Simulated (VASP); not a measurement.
# Cs2TlBiF6 (Fm-3m) in VASP: single point with r2SCAN

Aim: the single point of Cs2TlBiF6 with r2SCAN.

Program: VASP 6.6.1. These are calculated values, not measurements. Logs are shortened: lines on timing, memory, paths and dates and some standing lists are left out, and cuts for length are marked.

## Step 1: The cell of the first run

It takes space group Fm-3m (No. 225, cubic). Conventional cell: a = 9.774 Å, b = 9.774 Å, c = 9.774 Å, α = 90.00°, β = 90.00°, γ = 90.00°. Within 3.5 Å of Tl (site symmetry m-3m) lie 6 F at 2.64 Å. Within 4.5 Å of Cs (site symmetry -43m) lie 12 F at 3.46 Å and 4 Tl at 4.23 Å and 4 Bi at 4.23 Å. Within 3.0 Å of F (site symmetry 4mm) lie 1 Bi at 2.25 Å and 1 Tl at 2.64 Å. Within 3.0 Å of Bi (site symmetry m-3m) lie 6 F at 2.25 Å.

## Step 2: Single point, r2SCAN

The input, POSCAR:

```
Cs2TlBiF6
1.0
    0.0000000000      4.8868110000      4.8868110000
    4.8868110000      0.0000000000      4.8868110000
    4.8868110000      4.8868110000      0.0000000000
Tl Cs F Bi
1 2 6 1
Direct
    0.5000000000      0.5000000000      0.5000000000
    0.2500000000      0.2500000000      0.2500000000
    0.7500000000      0.7500000000      0.7500000000
    0.7700000000      0.2300000000      0.2300000000
    0.2300000000      0.7700000000      0.2300000000
    0.2300000000      0.7700000000      0.7700000000
    0.7700000000      0.2300000000      0.7700000000
    0.2300000000      0.2300000000      0.7700000000
    0.7700000000      0.7700000000      0.2300000000
    0.0000000000      0.0000000000      0.0000000000
```

The input, INCAR.step1:

```
SYSTEM = Cs2TlBiF6
ALGO = Normal ; EDIFF = 1E-4
ENCUT = 520 ; GGA = PE
ISMEAR = -5 ; LASPH = .TRUE.
LCHARG = .FALSE. ; LREAL = .FALSE.
LWAVE = .TRUE. ; NBANDS = 55
NELM = 100 ; PREC = Accurate
SIGMA = 0.1
```

The input, INCAR.step2:

```
SYSTEM = Cs2TlBiF6
ALGO = Normal ; EDIFF = 1E-6
ENCUT = 520 ; ISIF = 2
ISMEAR = -5 ; ISTART = 1
LASPH = .TRUE. ; LCHARG = .TRUE.
LELF = .TRUE. ; LMIXTAU = .TRUE.
LREAL = .FALSE. ; LVHAR = .TRUE.
LWAVE = .FALSE. ; METAGGA = R2SCAN
NBANDS = 55 ; NELM = 100
PREC = Accurate ; SIGMA = 0.1
```

The input, KPOINTS:

```
k-points
0
G
  5 5 5
  0 0 0
```

Potentials or basis: VASP PAW PBE potentials, release 64 (Tl_d, Cs_sv, F, Bi_d).

Run with:

```
$ cat potpaw_PBE.64/Tl_d/POTCAR potpaw_PBE.64/Cs_sv/POTCAR potpaw_PBE.64/F/POTCAR potpaw_PBE.64/Bi_d/POTCAR > POTCAR
$ cp INCAR.step1 INCAR
$ mpirun -np 1 vasp_std > vasp.out
$ cp INCAR.step2 INCAR
$ mpirun -np 1 vasp_std > vasp.out
```

OUTCAR:

```text
SYSTEM = Cs2TlBiF6
   EDIFF = 1E-6
   ENCUT = 520
   ISIF = 2
   ISMEAR = -5
   ISTART = 1
   LASPH = .TRUE.
   LREAL = .FALSE.
   METAGGA = R2SCAN
   NELM = 100
   PREC = Accurate

 ion  position               nearest neighbor table
   1  0.500  0.500  0.500-   4 2.64   5 2.64   6 2.64   7 2.64   8 2.64   9 2.64
   2  0.250  0.250  0.250-
   3  0.750  0.750  0.750-
   4  0.770  0.230  0.230-  10 2.25   1 2.64
   5  0.230  0.770  0.230-  10 2.25   1 2.64
   6  0.230  0.770  0.770-  10 2.25   1 2.64
   7  0.770  0.230  0.770-  10 2.25   1 2.64
   8  0.230  0.230  0.770-  10 2.25   1 2.64
   9  0.770  0.770  0.230-  10 2.25   1 2.64
  10  0.000  0.000  0.000-   4 2.25   5 2.25   6 2.25   7 2.25   8 2.25   9 2.25

  LATTYP: Found a face centered cubic cell.
 ALAT       =     9.7736220000

  Lattice vectors:

 A1 = (   0.0000000000,   4.8868110000,   4.8868110000)
 A2 = (   4.8868110000,   0.0000000000,   4.8868110000)
 A3 = (   4.8868110000,   4.8868110000,   0.0000000000)

Analysis of symmetry for initial positions (statically):
=====================================================================
 Subroutine PRICEL returns:
 Original cell was already a primitive cell.

 Routine SETGRP: Setting up the symmetry group for a
 face centered cubic supercell.

 Subroutine GETGRP returns: Found 48 space group operations
 (whereof 48 operations were pure point group operations)
 out of a pool of 48 trial point group operations.

The static configuration has the point symmetry O_h .

Analysis of symmetry for dynamics (positions and initial velocities):
=====================================================================
 Subroutine PRICEL returns:
 Original cell was already a primitive cell.

 Routine SETGRP: Setting up the symmetry group for a
 face centered cubic supercell.

 Subroutine GETGRP returns: Found 48 space group operations
 (whereof 48 operations were pure point group operations)
 out of a pool of 48 trial point group operations.

The dynamic configuration has the point symmetry O_h .

 Subroutine INISYM returns: Found 48 space group operations
 (whereof 48 operations are pure point group operations),
 and found     1 'primitive' translations

----------------------------------------------------------------------------------------

                                     Primitive cell

  volume of cell :     233.4031

  direct lattice vectors                    reciprocal lattice vectors
     0.000000000  4.886811000  4.886811000    -0.102316214  0.102316214  0.102316214
     4.886811000  0.000000000  4.886811000     0.102316214 -0.102316214  0.102316214
     4.886811000  4.886811000  0.000000000     0.102316214  0.102316214 -0.102316214

  length of vectors
     6.910994393  6.910994393  6.910994393     0.177216881  0.177216881  0.177216881

  position of ions in fractional coordinates (direct lattice)
     0.500000000  0.500000000  0.500000000
     0.250000000  0.250000000  0.250000000
     0.750000000  0.750000000  0.750000000
     0.770000000  0.230000000  0.230000000
     0.230000000  0.770000000  0.230000000
     0.230000000  0.770000000  0.770000000
     0.770000000  0.230000000  0.770000000
     0.230000000  0.230000000  0.770000000
     0.770000000  0.770000000  0.230000000
     0.000000000  0.000000000  0.000000000

  ion indices of the primitive-cell ions
   primitive index   ion index
                 1           1
                 2           2
                 3           3
                 4           4
                 5           5
                 6           6
                 7           7
                 8           8
                 9           9
                10          10

----------------------------------------------------------------------------------------

 KPOINTS: k-points

Automatic generation of k-mesh.
 Grid dimensions read from file:
 generate k-points for:    5    5    5

 Generating k-lattice:

  Cartesian coordinates                     Fractional coordinates (reciprocal lattice)
    -0.020463243  0.020463243  0.020463243     0.200000000  0.000000000  0.000000000
     0.020463243 -0.020463243  0.020463243     0.000000000  0.200000000  0.000000000
     0.020463243  0.020463243 -0.020463243     0.000000000  0.000000000  0.200000000

  Length of vectors
     0.035443376  0.035443376  0.035443376

  Shift w.r.t. Gamma in fractional coordinates (k-lattice)
     0.000000000  0.000000000  0.000000000

 TETIRR: Found     24 inequivalent tetrahedra from      750

 Subroutine IBZKPT returns following result:
 ===========================================

 Found     10 irreducible k-points:

 Following reciprocal coordinates:
            Coordinates               Weight
  0.000000  0.000000  0.000000      1.000000
  0.200000  0.000000  0.000000      8.000000
  0.400000  0.000000  0.000000      8.000000
  0.200000  0.200000  0.000000      6.000000
  0.400000  0.200000  0.000000     24.000000
 -0.400000  0.200000  0.000000     24.000000
 -0.200000  0.200000  0.000000     12.000000
  0.400000  0.400000  0.000000      6.000000
 -0.400000  0.400000  0.000000     12.000000
 -0.400000  0.400000  0.200000     24.000000
   k-points           NKPTS =     10   k-points in BZ     NKDIM =     10   number of bands    NBANDS=     55
   number of dos      NEDOS =    301   number of ions     NIONS =     10
   total plane-waves  NPLWV = 157464
   dimension x,y,z NGX =    54 NGY =   54 NGZ =   54
   dimension x,y,z NGXF=   108 NGYF=  108 NGZF=  108
   ions per type =               1   2   6   1
   NGX,Y,Z   is equivalent  to a cutoff of  12.99, 12.99, 12.99 a.u.
   NGXF,Y,Z  is equivalent  to a cutoff of  25.98, 25.98, 25.98 a.u.
 SYSTEM =  Cs2TlBiF6
   PREC   = accura    normal or accurate (medium, high low for compatibility)
   ISTART =      1    job   : 0-new  1-cont  2-samecut
   ICHARG =      0    charge: 1-file 2-atom 10-const
   ISPIN  =      1    spin polarized calculation?
   LNONCOLLINEAR =      F non collinear calculations
   LSORBIT =      F    spin-orbit coupling
   LASPH  =      T    aspherical Exc in radial PAW
   ENCUT  =  520.0 eV  38.22 Ry    6.18 a.u.  12.85 12.85 12.85*2*pi/ulx,y,z
   NELM   =    100;   NELMIN=  2; NELMDL=  0     # of ELM steps
   EDIFF  = 0.1E-05   stopping-criterion for ELM
   LREAL  =      F    real-space projection
   EDIFFG = 0.1E-04   stopping-criterion for IOM
   NSW    =      0    number of steps for IOM
   IBRION =     -1    ionic relax: 0-MD 1-quasi-New 2-CG
   NFREE  =      0    steps in history (QN), initial steepest desc. (CG)
   ISIF   =      2    stress and relaxation
   ISYM   =      2    0-nonsym 1-usesym 2-fastsym
   POTIM  = 0.5000    time-step for ionic-motion
   TEBEG  =    0.0;   TEEND  =   0.0 temperature during run
   PSTRESS=    0.0 pullay stress
   NELECT =      88.0000    total number of electrons
   NUPDOWN=      -1.0000    fix difference up-down
   EMIN   =  10.00;   EMAX   =-10.00  energy-range for DOS
   EFERMI =   0.00;   METHOD = LEGACY
   ISMEAR =    -5;   SIGMA  =   0.10  broadening in eV -4-tet -1-fermi 0-gaus
   EFERMI_NEDOS =   21; number of points for ismear=-14 and -15
   IALGO  =     38    algorithm
   IMIX   =      4    mixing-type and parameters
     AMIX     =   0.40;   BMIX     =  1.00
     AMIX_MAG =   1.60;   BMIX_MAG =  1.00
  volume/ion in A,a.u.               =      23.34       157.51
  Fermi-wavevector in a.u.,A,eV,Ry     =   1.182679  2.234939 19.030868  1.398729
  Thomas-Fermi vector in A             =   2.318928
   LORBIT       =      0    0 simple, 1 ext, 2 COOP (PROOUT), +10 PAW based schemes
   METAGGA = R2SCAN    functional components
   LHFCALC =     F    Hartree Fock is set to
   AEXX    =    0.0000 exact exchange contribution
   IVDW    =     0    specifies the selected vdW correction
   LEPSILON=     F    determine dielectric tensor
   LRPA    =     F    only Hartree local field effects (RPA)
 non-spin polarized calculation
 Fermi weights with tetrahedron method with Bloechl corrections
  energy-cutoff  :      520.00
  volume of cell :      233.40
 maximum number of plane-waves:      6301
 NGX is ok and might be reduce to    54
   NGX = 25   NGY = 25   NGZ = 25

 number of electron      87.9999963 magnetization

 Free energy of the ion-electron system (eV)
  ---------------------------------------------------
  ext. energy  EPLUGINS =         0.00000000
  ---------------------------------------------------
  free energy    TOTEN  =      -206.33999648 eV

  energy without entropy =     -206.33999648  energy(sigma->0) =     -206.33999648

 E-fermi :   1.5826     XC(G=0):  -8.8930

 val. band max:        1.4865506696   @ k =   0.0000   0.0000   0.0000
 cond. band min:       4.7828919826   @ k =   0.0000   0.0000   0.0000
 fundamental gap:      3.2963413129
 Fermi energy:         1.5825902274

 k-point     1 :       0.0000    0.0000    0.0000
  band No.  band energies     occupation
      1     -23.0396      2.00000
      2     -23.0396      2.00000
      3     -22.6145      2.00000
      4     -22.3423      2.00000
      5     -22.3423      2.00000
      6     -22.3423      2.00000
[... 47 lines left out ...]
     54       8.8199      0.00000
     55       8.8199      0.00000

 k-point     2 :       0.2000    0.0000    0.0000
  band No.  band energies     occupation
      1     -23.0404      2.00000
      2     -23.0404      2.00000
      3     -22.6041      2.00000
      4     -22.3518      2.00000
      5     -22.3413      2.00000
      6     -22.3413      2.00000
[... 47 lines left out ...]
     54       9.0175      0.00000
     55       9.0282      0.00000
[... 404 lines left out ...]
     54       8.6763      0.00000
     55       8.7390      0.00000

 k-point    10 :      -0.4000    0.4000    0.2000
  band No.  band energies     occupation
      1     -23.0479      2.00000
      2     -23.0406      2.00000
      3     -22.5773      2.00000
      4     -22.3548      2.00000
      5     -22.3454      2.00000
      6     -22.3427      2.00000
[... 47 lines left out ...]
     54       8.6484      0.00000
     55       8.7068      0.00000

------------------------ aborting loop because EDIFF is reached ----------------------------------------

  FORCE on cell =-STRESS in cart. coord.  units (eV):
  Direction    XX          YY          ZZ          XY          YZ          ZX
  --------------------------------------------------------------------------------------
  -------------------------------------------------------------------------------------
  Total        0.4474151      0.4474151      0.4474151      0.0000000      0.0000000      0.0000000
  in kB        3.0712458      3.0712458      3.0712458      0.0000000      0.0000000      0.0000000
  external PRESSURE =       3.0712458 kB  Pullay stress =       0.0000000 kB

 VOLUME and BASIS-vectors are now :
 -----------------------------------------------------------------------------
  energy-cutoff  :      520.00
  volume of cell :      233.40
      direct lattice vectors                 reciprocal lattice vectors
     0.000000000  4.886811000  4.886811000    -0.102316214  0.102316214  0.102316214
     4.886811000  0.000000000  4.886811000     0.102316214 -0.102316214  0.102316214
     4.886811000  4.886811000  0.000000000     0.102316214  0.102316214 -0.102316214

 POSITION                                       TOTAL-FORCE (eV/Angst)
 -----------------------------------------------------------------------------------
      4.88681      4.88681      4.88681         0.000000     -0.000000      0.000000
      2.44341      2.44341      2.44341         0.000000      0.000000     -0.000000
      7.33022      7.33022      7.33022         0.000000     -0.000000     -0.000000
      2.24793      4.88681      4.88681         0.123946     -0.000000     -0.000000
      4.88681      2.24793      4.88681         0.000000      0.123946     -0.000000
      7.52569      4.88681      4.88681        -0.123946     -0.000000     -0.000000
      4.88681      7.52569      4.88681         0.000000     -0.123946     -0.000000
      4.88681      4.88681      2.24793         0.000000     -0.000000      0.123946
      4.88681      4.88681      7.52569         0.000000     -0.000000     -0.123946
      0.00000      0.00000      0.00000         0.000000     -0.000000      0.000000
 -----------------------------------------------------------------------------------
    total drift:                                0.000000      0.000000      0.000000

  FREE ENERGIE OF THE ION-ELECTRON SYSTEM (eV)
  ---------------------------------------------------
  free  energy   TOTEN  =      -206.3399964832 eV

  energy  without entropy=     -206.3399964832  energy(sigma->0) =     -206.33999648
```

It took 15 min on 1 thread of AMD EPYC 7R43 (Zen 3), shared host; peak memory 0.45 GiB.

Results:

```yaml
Free_energy: -206.3400 eV
Pressure: 0.3 GPa
Largest_force: 0.124 eV/Å
Band_gap_on_the_k_mesh: 3.30 eV
```

Forces in eV/Å, atoms in the order of the input:
```
Tl   0.000  0.000  0.000
Cs   0.000  0.000  0.000
Cs   0.000  0.000  0.000
F    0.124  0.000  0.000
F    0.000  0.124  0.000
F   -0.124  0.000  0.000
F    0.000 -0.124  0.000
F    0.000  0.000  0.124
F    0.000  0.000 -0.124
Bi   0.000  0.000  0.000
```

Levels at points of the mesh, in eV from the valence-band top:
```
           k point  band 41  band 42  band 43  band 44  band 45  band 46  band 47  band 48
(0.00, 0.00, 0.00)    -3.63    -3.63    -3.63     0.00     3.30     3.30     3.30     4.98
```

Caveat: the PAW data sets were made with another functional, which shifts forces and pressure a little; spin-orbit coupling is left out, which moves the levels of the heavy elements; an odd mesh through Γ misses points on the zone boundary, where band edges can lie.
